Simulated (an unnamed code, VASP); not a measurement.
# Cross-check of Al31Ga5N36 (Al0.87Ga0.13N, wurtzite) between VASP and the unnamed code

Aim: how closely do two programs agree when they are given the same cell, functional and k mesh? The cell is invented: As first built, before any earlier steps moved the atoms or strained the cell (in the runner's words): 3x3x2 conventional cells of the AlN type (72 atoms: 36 N, 31 Al, 5 Ga); Al/Ga share their sites, the best of 600 random draws by like-pair counts in two shells; start lattice by linear mixing of the end members' cells; atoms moved at random by 0.02 A. It may not be a known or stable phase. The structure shown is the start of the unnamed-code relaxation below; VASP solves that cell, so the two are compared at the walk's first step.

Calculated with the unnamed code; plane waves, with VASP 6.6.1 beside it; r2SCAN.

## (1) Starting point

The cell holds 72 atoms: 36 N, 31 Al and 5 Ga. Its edges and angles: a = 9.367 Å, b = 9.367 Å, c = 10.033 Å, α = 90.0°, β = 90.0°, γ = 120.0°. It derives from AlN (AlN type, space group 186), repeated 3×3×2. As first built, before any earlier steps moved the atoms or strained the cell (in the runner's words): 3x3x2 conventional cells of the AlN type (72 atoms: 36 N, 31 Al, 5 Ga); Al/Ga share their sites, the best of 600 random draws by like-pair counts in two shells; start lattice by linear mixing of the end members' cells; atoms moved at random by 0.02 A.

Structure file:

```xyz
72
Lattice="9.3671 0.0002 0.0002 -4.6833 8.1116 0.0002 0.0002 0.0003 10.0333" Properties=species:S:1:pos:R:3 pbc="T T T"
N     0.0041    1.7996    1.9165
N     1.6001    0.8765    4.3858
N     0.0334    1.7826    6.9396
N     1.5627    0.8984    9.4327
N    -1.5656    4.5103    1.9025
N    -0.0011    3.6456    4.3888
N    -1.5947    4.5272    6.8993
N    -0.0003    3.6062    9.4878
N    -3.1201    7.2052    1.8930
N    -1.5589    6.3117    4.4044
N    -3.1205    7.2100    6.9151
N    -1.5588    6.3082    9.4225
N     3.1270    1.7597    1.8873
N     4.6846    0.8970    4.4038
N     3.1231    1.7588    6.9096
N     4.6884    0.8995    9.4214
N     1.5317    4.5300    1.8970
N     3.1265    3.6024    4.4629
N     1.5602    4.5454    6.8931
N     3.1245    3.6052    9.4799
N     0.0005    7.2092    1.8957
N     1.5596    6.3125    4.4007
N     0.0014    7.2089    6.9156
N     1.5638    6.3112    9.4233
N     6.2399    1.8049    1.9049
N     7.7698    0.8794    4.3903
N     6.2116    1.8223    6.9014
N     7.8051    0.8994    9.4905
N     4.7221    4.5277    1.8896
N     6.2459    3.6044    4.4017
N     4.7227    4.5282    6.9066
N     6.2490    3.6031    9.4235
N     3.1247    7.2029    1.9049
N     4.6880    6.3097    4.4044
N     3.1245    7.1698    6.8997
N     4.6847    6.3113    9.4217
Al    0.0081    1.7980    0.0124
Al    1.5642    0.8891    2.4899
Al    1.5737    0.8842    7.5292
Al   -1.5680    4.5107    0.0004
Al   -0.0070    3.6088    2.4888
Al   -1.5667    4.5129    4.9949
Al   -3.1204    7.2067   10.0217
Al   -1.5601    6.3107    2.4955
Al   -3.1176    7.2041    5.0046
Al   -1.5620    6.3145    7.5121
Al    3.1270    1.7927   10.0245
Al    4.6882    0.8927    2.4989
Al    3.1301    1.7908    5.0081
Al    4.6847    0.8932    7.5150
Al    1.5627    4.5161    0.0034
Al    1.5598    4.5175    4.9979
Al    0.0021    7.2099   10.0209
Al    1.5583    6.3174    2.4991
Al    0.0018    7.2094    5.0030
Al    1.5592    6.3175    7.5171
Al    6.2372    1.8066    0.0013
Al    7.8020    0.8973    2.4872
Al    6.2366    1.8041    4.9955
Al    4.6944    4.5116   10.0236
Al    6.2518    3.6048    2.4990
Al    4.6948    4.5111    5.0067
Al    6.2462    3.6084    7.5168
Al    3.1243    7.1992    0.0013
Al    4.6904    6.3148    2.4983
Al    3.1210    7.2006    4.9954
Al    4.6919    6.3120    7.5145
Ga    0.0035    1.8001    4.9945
Ga   -0.0058    3.6173    7.5364
Ga    3.1269    3.6027    2.5060
Ga    3.1307    3.6041    7.5219
Ga    7.7953    0.8912    7.5356
```

## (2) the unnamed code: relaxation, r2SCAN

The unnamed code runs on its default PAW (the set named soft_2) files.

The two programs are compared at the cell with which this relaxation starts, whose forces are those of its first step.

input.yaml

```yaml
crystal:
  lattice:
    - [9.36707, 0.00023, 0.0002]
    - [-4.68334, 8.11162, 0.00018]
    - [0.00021, 0.00035, 10.03333]
  atoms:
    - { symbol: "N", position: [0.11135, 0.22184, 0.19101] }
    - { symbol: "N", position: [0.22482, 0.10803, 0.43712] }
    - { symbol: "N", position: [0.11341, 0.21972, 0.69165] }
    - { symbol: "N", position: [0.22216, 0.11071, 0.94013] }
    - { symbol: "N", position: [0.11086, 0.55602, 0.18961] }
    - { symbol: "N", position: [0.22456, 0.4494, 0.43741] }
    - { symbol: "N", position: [0.10877, 0.55808, 0.68763] }
    - { symbol: "N", position: [0.2222, 0.44453, 0.94562] }
    - { symbol: "N", position: [0.111, 0.88824, 0.18865] }
    - { symbol: "N", position: [0.22259, 0.77808, 0.43896] }
    - { symbol: "N", position: [0.11124, 0.88882, 0.68919] }
    - { symbol: "N", position: [0.22237, 0.77763, 0.9391] }
    - { symbol: "N", position: [0.44228, 0.21692, 0.18809] }
    - { symbol: "N", position: [0.55538, 0.11055, 0.4389] }
    - { symbol: "N", position: [0.44178, 0.21678, 0.68865] }
    - { symbol: "N", position: [0.55591, 0.11083, 0.939] }
    - { symbol: "N", position: [0.44272, 0.55844, 0.18905] }
    - { symbol: "N", position: [0.55579, 0.44407, 0.44479] }
    - { symbol: "N", position: [0.44669, 0.56032, 0.687] }
    - { symbol: "N", position: [0.55573, 0.44439, 0.94482] }
    - { symbol: "N", position: [0.4444, 0.88873, 0.18892] }
    - { symbol: "N", position: [0.55556, 0.77817, 0.43858] }
    - { symbol: "N", position: [0.44445, 0.88867, 0.68924] }
    - { symbol: "N", position: [0.5559, 0.77799, 0.93917] }
    - { symbol: "N", position: [0.77738, 0.22248, 0.18984] }
    - { symbol: "N", position: [0.88365, 0.10837, 0.43755] }
    - { symbol: "N", position: [0.77541, 0.2246, 0.68783] }
    - { symbol: "N", position: [0.88863, 0.11081, 0.94588] }
    - { symbol: "N", position: [0.78317, 0.55814, 0.18831] }
    - { symbol: "N", position: [0.88893, 0.44431, 0.43868] }
    - { symbol: "N", position: [0.78324, 0.55818, 0.68834] }
    - { symbol: "N", position: [0.88916, 0.44413, 0.93919] }
    - { symbol: "N", position: [0.77753, 0.88794, 0.18983] }
    - { symbol: "N", position: [0.88936, 0.77781, 0.43895] }
    - { symbol: "N", position: [0.77545, 0.88384, 0.68765] }
    - { symbol: "N", position: [0.88908, 0.77799, 0.93901] }
    - { symbol: Al, position: [0.11169, 0.22166, 0.00123] }
    - { symbol: Al, position: [0.22178, 0.10959, 0.24816] }
    - { symbol: Al, position: [0.22246, 0.10896, 0.75041] }
    - { symbol: Al, position: [0.11063, 0.55608, 3.0e-05] }
    - { symbol: Al, position: [0.22167, 0.44487, 0.24804] }
    - { symbol: Al, position: [0.11088, 0.55632, 0.49782] }
    - { symbol: Al, position: [0.11103, 0.8884, 0.99882] }
    - { symbol: Al, position: [0.22241, 0.77796, 0.2487] }
    - { symbol: Al, position: [0.11119, 0.8881, 0.49878] }
    - { symbol: Al, position: [0.22242, 0.77841, 0.7487] }
    - { symbol: Al, position: [0.44428, 0.22095, 0.99911] }
    - { symbol: Al, position: [0.5555, 0.11003, 0.24905] }
    - { symbol: Al, position: [0.44451, 0.22074, 0.49913] }
    - { symbol: Al, position: [0.55514, 0.11006, 0.74899] }
    - { symbol: Al, position: [0.44518, 0.55673, 0.00032] }
    - { symbol: Al, position: [0.44494, 0.55688, 0.49811] }
    - { symbol: Al, position: [0.44457, 0.88878, 0.99874] }
    - { symbol: Al, position: [0.55573, 0.77878, 0.24905] }
    - { symbol: Al, position: [0.44453, 0.88874, 0.49861] }
    - { symbol: Al, position: [0.55581, 0.77877, 0.74919] }
    - { symbol: Al, position: [0.7772, 0.22269, 0.00011] }
    - { symbol: Al, position: [0.8882, 0.11058, 0.24787] }
    - { symbol: Al, position: [0.77697, 0.22237, 0.49787] }
    - { symbol: Al, position: [0.77919, 0.55613, 0.999] }
    - { symbol: Al, position: [0.88959, 0.44436, 0.24904] }
    - { symbol: Al, position: [0.77922, 0.55608, 0.49898] }
    - { symbol: Al, position: [0.88919, 0.44478, 0.74916] }
    - { symbol: Al, position: [0.77727, 0.8875, 0.0001] }
    - { symbol: Al, position: [0.88994, 0.77845, 0.24897] }
    - { symbol: Al, position: [0.77698, 0.88764, 0.49785] }
    - { symbol: Al, position: [0.8899, 0.77809, 0.74892] }
    - { symbol: Ga, position: [0.1113, 0.22189, 0.49778] }
    - { symbol: Ga, position: [0.22231, 0.4459, 0.75112] }
    - { symbol: Ga, position: [0.55586, 0.44411, 0.24975] }
    - { symbol: Ga, position: [0.55633, 0.44426, 0.74967] }
    - { symbol: Ga, position: [0.88709, 0.10981, 0.75104] }
kpoints:
  mp_grid: { grid: [2, 2, 2] }
hamiltonian:
  xc: r2scan
scf:
  occupations: { method: fixed }
output:
  forces: true
  stress: true
relax:
  f_tol: 0.02
  max_steps: 45
  cell: { stress_tol: 0.1 }
```

Run with:

```console
> dft run input.yaml --threads 8 --pin off --max-ram 15360MiB --backend cpu --events-out ev --progress --plain --runs-dir out
```

Numbers of over 12 decimals in the logs are rounded to 6 here.

Output:

```text
The last accepted step is kept in <dir> (removed where the run ends without a failure and the disk answers)
Engine: dft, aarch64-unknown-linux-gnu
Pseudopotentials: kind: paw
Pseudopotential: N, paw, valence charge 5, recommended cutoff 500 eV (meta_gga), N.paw
Pseudopotential: Al, paw, valence charge 3, recommended cutoff 500 eV (meta_gga), Al.paw
Pseudopotential: Ga, paw, valence charge 13, recommended cutoff 500 eV (meta_gga), Ga.paw
Functional definition: r2SCAN
  parameter k0 = 0.174
  parameter k1 = 0.065
  parameter a1 = 4.9479
  exchange = r2scan_x(k0 = k0, k1 = k1, a1 = a1)
  correlation = r2scan_c
Crystal: 72 atoms, lattice volume = 762.364 Å³
Basis set: ecut = 500 eV, 19273 PW (Γ), exchange–correlation on 288×288×300 points (64 copies of the dense FFT grid, shifted against one another)
Bands: 241, of which v1, the nominal top of the filled ones, is band 169 counted from 1 (168 counted from 0)
Symmetry: 1 space group operations
Space group: P1 (ITA 1), of the structure as read, at distance tolerance 9.1e-5 Å
k-points: 8
Non-local potential: N, projectors of the file, l = 0: 2, l = 1: 2, l = 2: 1
Non-local potential: Al, projectors of the file, l = 0: 2, l = 1: 2, l = 2: 1
Non-local potential: Ga, projectors of the file, l = 0: 2, l = 1: 2, l = 2: 3, l = 3: 1
PAW form: soft (Blöchl's): semilocal exchange-correlation on the pseudo side does not see the compensation charge
PAW frozen core: N, regenerated for the run's functional (the file was generated under x = pbe(κ = 0.804, μ = 0.219515), c = pbe(β = 0.066725))
PAW frozen core: Al, regenerated for the run's functional (the file was generated under x = pbe(κ = 0.804, μ = 0.219515), c = pbe(β = 0.066725))
PAW frozen core: Ga, regenerated for the run's functional (the file was generated under x = pbe(κ = 0.804, μ = 0.219515), c = pbe(β = 0.066725))
PAW one-centre angular grid: N, 302 points (default); XC on 160 Gauss nodes
PAW one-centre angular grid: Al, 302 points (default); XC on 160 Gauss nodes
PAW one-centre angular grid: Ga, 590 points (default); XC on 160 Gauss nodes
Initial density: superposition of atomic densities (neutral atoms: chi_scale 0, normalization atom), corrected by the library's trained network
Initial wavefunctions: pseudopotential atomic-orbital guess
Functional: x = r2scan, c = r2scan; τ floored in thin density (d = 2e-4 eV/Å³)
SCF iter   1: F=—  HF=-49662.459758 eV  |F-HF|=—  |Δ(HF+E_count)|=         —  Δρ=7.72e-3  dr2=3.82e-1  dr2_τ=5.27e0  ethr=1.77e-3  ⟨swp⟩=5.0  Hψ=6542  notcnv=0  defer=547
preconditioner: auto → Resta (q_TF=auto, 2.382 Å⁻¹)  ε∞=3.6  [insulator: Δε(μ)=4.312 eV  Ē_g=15.304 eV  n_scr=162 (ndim 8)  ℏωp=24.7 eV  f_vac=0.000  ε∞_Penn≈3.6]
SCF iter   2: F=—  HF=-49664.807717 eV  |F-HF|=—  |Δ(HF+E_count)|=    2.35e0  Δρ=5.06e-3  dr2=1.52e-1  dr2_τ=3.20e-3  ethr=1.13e-4  ⟨swp⟩=3.0  Hψ=3386  notcnv=0  defer=560
SCF iter   3: F=—  HF=-49664.796696 eV  |F-HF|=—  |Δ(HF+E_count)|=   1.10e-2  Δρ=2.21e-3  dr2=2.03e-2  dr2_τ=2.17e-3  ethr=4.49e-5  ⟨swp⟩=2.0  Hψ=2739  notcnv=0  defer=375
automatic band count: iteration 3 solves 218 bands in place of 241: the levels show a gap, and the empty bands left out lie too high to hold charge; the band table lists the bands solved (type scf.n_extra_bands for more)
SCF iter   4: F=—  HF=-49664.783189 eV  |F-HF|=—  |Δ(HF+E_count)|=   1.35e-2  Δρ=4.08e-4  dr2=6.97e-4  dr2_τ=2.35e-4  ethr=6.01e-6  ⟨swp⟩=2.0  Hψ=2751  notcnv=0  defer=375
SCF iter   5: F=—  HF=-49664.783282 eV  |F-HF|=—  |Δ(HF+E_count)|=   9.29e-5  Δρ=1.63e-4  dr2=2.16e-4  dr2_τ=9.99e-6  ethr=2.06e-7  ⟨swp⟩=2.0  Hψ=2721  notcnv=0  defer=375
SCF iter   6: F=—  HF=-49664.783298 eV  |F-HF|=—  |Δ(HF+E_count)|=   1.65e-5  Δρ=6.15e-5  dr2=2.37e-5  dr2_τ=4.55e-6  ethr=6.38e-8  ⟨swp⟩=2.0  Hψ=2742  notcnv=0  defer=361
SCF iter   7: F=—  HF=-49664.782730 eV  |F-HF|=—  |Δ(HF+E_count)|=   5.68e-4  Δρ=2.13e-5  dr2=3.15e-6  dr2_τ=2.40e-7  ethr=7.00e-9  ⟨swp⟩=2.0  Hψ=3087  notcnv=0  defer=356
SCF iter   8: F=-49664.782730 eV  HF=-49664.782730 eV  |F-HF|=2.75e-8  |Δ(HF+E_count)|=   2.56e-7  Δρ=3.48e-6  dr2=8.14e-8  dr2_τ=1.07e-8  ethr=2.96e-11  ⟨swp⟩=2.4  Hψ=5865  notcnv=0
SCF 1 converged in 8 iterations: F = -49664.782730 eV  dr2 = 8.14e-8
  greatest PAW one-centre occupation: 0.995 electrons in one spin orbital (limit 2), on the Ga atom at site 67 (counted from 0), in its partial waves of l = 2
relax step   1: F+E_penalty+E_count = -49664.78272975 eV  Δ(F+E_penalty+E_count) = +0.000e0 eV  max|allowed force component| = 7.038e-2 eV/Å  Δτ_max = 0.0000 Å  P = -0.994 GPa  Ω = 762.364 Å³  (8 SCF iters, dr2 threshold 1.00e-7 eV, accepted)
Crystal: 72 atoms, lattice volume = 760.425 Å³
Basis set: ecut = 500 eV, 19237 PW (Γ), exchange–correlation on 288×288×300 points (64 copies of the dense FFT grid, shifted against one another)
[...]
atom  32  N     -0.00022461     0.00003058    -0.00037064
  atom  33  N      0.00014606     0.00065829    -0.00119472
  atom  34  N     -0.00026208     0.00000426    -0.00083123
  atom  35  N     -0.00005027    -0.00100875    -0.00048450
  atom  36  N      0.00018279    -0.00026924    -0.00029517
  atom  37  Al     0.00045284    -0.00020500     0.00010334
  atom  38  Al     0.00013545    -0.00107301     0.00061565
  atom  39  Al     0.00090787    -0.00111751     0.00039832
  atom  40  Al    -0.00041527     0.00068694     0.00085758
  atom  41  Al    -0.00041609     0.00034316     0.00029264
  atom  42  Al    -0.00019586     0.00033921     0.00041746
  atom  43  Al    -0.00004279    -0.00005656     0.00126837
  atom  44  Al    -0.00073929     0.00016585     0.00025399
  atom  45  Al     0.00079315    -0.00024893     0.00042057
  atom  46  Al    -0.00040900     0.00052317    -0.00018003
  atom  47  Al     0.00000753    -0.00070393     0.00022383
  atom  48  Al    -0.00038601    -0.00039125     0.00067343
  atom  49  Al     0.00089835    -0.00114115    -0.00025123
  atom  50  Al    -0.00065123    -0.00070173     0.00080673
  atom  51  Al    -0.00018919     0.00081476     0.00006071
  atom  52  Al    -0.00059381     0.00099712    -0.00034952
  atom  53  Al     0.00008225    -0.00005225     0.00075053
  atom  54  Al    -0.00004205    -0.00009757     0.00148824
  atom  55  Al    -0.00004106     0.00023887     0.00035988
[...]
atom  65  Al     0.00054515     0.00012744     0.00106651
  atom  66  Al    -0.00062013    -0.00034613     0.00017881
  atom  67  Al     0.00049259    -0.00012689     0.00019801
  atom  68  Ga     0.00004213     0.00026570     0.00046271
  atom  69  Ga     0.00020163     0.00013225     0.00101008
  atom  70  Ga    -0.00010521     0.00016635     0.00078248
  atom  71  Ga    -0.00020847     0.00028325    -0.00018624
  atom  72  Ga     0.00029703    -0.00013097    -0.00026250
  max |Σ_I F_I| component: 3.59e-3 eV/Å
--- Stress (GPa, compression-positive) ---
       -0.000824       0.000162      -0.000083
        0.000162      -0.000675       0.000506
       -0.000081       0.000524      -0.017593
  P = ⅓ Tr σ = -0.0064 GPa (-0.064 kbar)
--- Relaxed structure (3 steps of the walk, 3 accepted, 1 SCFs on fresh bases) ---
  F+E_penalty+E_count = -49664.79624249 eV   max|allowed force component| = 3.632e-3 eV/Å   (the final SCF, on the basis selected at the relaxed cell)
  cell:  # Å, volume = 758.7748 Å³
    - [9.349511, 2.4661362177975402e-5, 0.000309412]
    - [-4.674739, 8.096655, -7.414684172046999e-6]
    - [0.000327007, 0.000185537, 10.023460]
  atoms:
    - { symbol: N, position: [0.111387, 0.221845, 0.191106] }
    - { symbol: N, position: [0.225020, 0.107812, 0.436918] }
    - { symbol: N, position: [0.113648, 0.219501, 0.691576] }
    - { symbol: N, position: [0.222147, 0.110700, 0.940103] }
    - { symbol: N, position: [0.110845, 0.556025, 0.189574] }
    - { symbol: N, position: [0.224748, 0.449803, 0.437325] }
    - { symbol: N, position: [0.108585, 0.558212, 0.687466] }
    - { symbol: N, position: [0.222174, 0.444492, 0.945759] }
    - { symbol: N, position: [0.110999, 0.888249, 0.188539] }
    - { symbol: N, position: [0.222566, 0.778110, 0.438891] }
    - { symbol: N, position: [0.111244, 0.888832, 0.689206] }
    - { symbol: N, position: [0.222355, 0.777595, 0.939046] }
    - { symbol: N, position: [0.442135, 0.216558, 0.187899] }
    - { symbol: N, position: [0.555367, 0.110572, 0.438804] }
    - { symbol: N, position: [0.441565, 0.216374, 0.688577] }
    - { symbol: N, position: [0.555929, 0.110822, 0.938930] }
    - { symbol: N, position: [0.442589, 0.558659, 0.188932] }
    - { symbol: N, position: [0.555772, 0.444050, 0.444985] }
    - { symbol: N, position: [0.446837, 0.560707, 0.686785] }
    - { symbol: N, position: [0.555725, 0.444396, 0.945044] }
    - { symbol: N, position: [0.444424, 0.888744, 0.188870] }
    - { symbol: N, position: [0.555554, 0.778174, 0.438483] }
    - { symbol: N, position: [0.444487, 0.888685, 0.689173] }
    - { symbol: N, position: [0.555865, 0.777958, 0.939109] }
[...]
- { symbol: N, position: [0.783579, 0.558340, 0.188178] }
    - { symbol: N, position: [0.888918, 0.444322, 0.438567] }
    - { symbol: N, position: [0.783602, 0.558382, 0.688241] }
    - { symbol: N, position: [0.889166, 0.444135, 0.939115] }
    - { symbol: N, position: [0.777505, 0.887888, 0.189725] }
    - { symbol: N, position: [0.889371, 0.777840, 0.438874] }
    - { symbol: N, position: [0.775266, 0.883492, 0.687547] }
    - { symbol: N, position: [0.889060, 0.777974, 0.938944] }
    - { symbol: Al, position: [0.111670, 0.221655, 0.00141703] }
    - { symbol: Al, position: [0.221830, 0.109500, 0.248229] }
    - { symbol: Al, position: [0.222455, 0.108868, 0.750514] }
    - { symbol: Al, position: [0.110642, 0.556059, 0.000166259] }
    - { symbol: Al, position: [0.221704, 0.444989, 0.248172] }
    - { symbol: Al, position: [0.110859, 0.556419, 0.497870] }
    - { symbol: Al, position: [0.111006, 0.888382, 0.998879] }
    - { symbol: Al, position: [0.222396, 0.777985, 0.248792] }
    - { symbol: Al, position: [0.111218, 0.888088, 0.498890] }
    - { symbol: Al, position: [0.222415, 0.778415, 0.748716] }
    - { symbol: Al, position: [0.444248, 0.220909, 0.999172] }
    - { symbol: Al, position: [0.555493, 0.110005, 0.249130] }
    - { symbol: Al, position: [0.444497, 0.220645, 0.499242] }
    - { symbol: Al, position: [0.555101, 0.110016, 0.749040] }
    - { symbol: Al, position: [0.445098, 0.556722, 0.000452169] }
    - { symbol: Al, position: [0.444999, 0.557016, 0.498193] }
    - { symbol: Al, position: [0.444561, 0.888756, 0.998822] }
    - { symbol: Al, position: [0.555722, 0.778813, 0.249173] }
    - { symbol: Al, position: [0.444516, 0.888746, 0.498633] }
    - { symbol: Al, position: [0.555797, 0.778797, 0.749220] }
    - { symbol: Al, position: [0.777250, 0.222690, 0.000184378] }
    - { symbol: Al, position: [0.888118, 0.110524, 0.248001] }
    - { symbol: Al, position: [0.776875, 0.222423, 0.497898] }
    - { symbol: Al, position: [0.779249, 0.556164, 0.999091] }
    - { symbol: Al, position: [0.889643, 0.444377, 0.249123] }
    - { symbol: Al, position: [0.779287, 0.556116, 0.499097] }
    - { symbol: Al, position: [0.889200, 0.444876, 0.749180] }
    - { symbol: Al, position: [0.777263, 0.887506, 0.000164825] }
    - { symbol: Al, position: [0.890001, 0.778492, 0.249054] }
    - { symbol: Al, position: [0.776863, 0.887517, 0.497929] }
    - { symbol: Al, position: [0.889920, 0.778080, 0.748964] }
    - { symbol: Ga, position: [0.111345, 0.221864, 0.497667] }
    - { symbol: Ga, position: [0.222290, 0.445887, 0.751043] }
    - { symbol: Ga, position: [0.555873, 0.444107, 0.249719] }
    - { symbol: Ga, position: [0.556343, 0.444285, 0.749591] }
    - { symbol: Ga, position: [0.887128, 0.109813, 0.750926] }
```

It took 93 s on 8 threads of Arm Neoverse V2, shared host; peak memory 9.2 GiB.

Reading the cycles: dr2 is the Hartree energy of the density residual (eV), the measure of convergence; HF is the Harris–Foulkes estimate of the energy, which meets the free energy F at convergence.

(Part 1 of 2 ends here.)

[Lines on the potential files, build, host, timing and source positions are cut from VASP's logs without a mark.]

[Logs are printed without paths, hosts, clocks, repeated set-up lines and the standing remarks that a program may print on its own settings, such as how far it seeks lower states.]

[Hosts, paths, dates, database ids (printed as entryN), source tags and the programs' standing remarks are cut or masked in the printed files.]

[VASP runs that did not converge can be left out without a line of their own.]
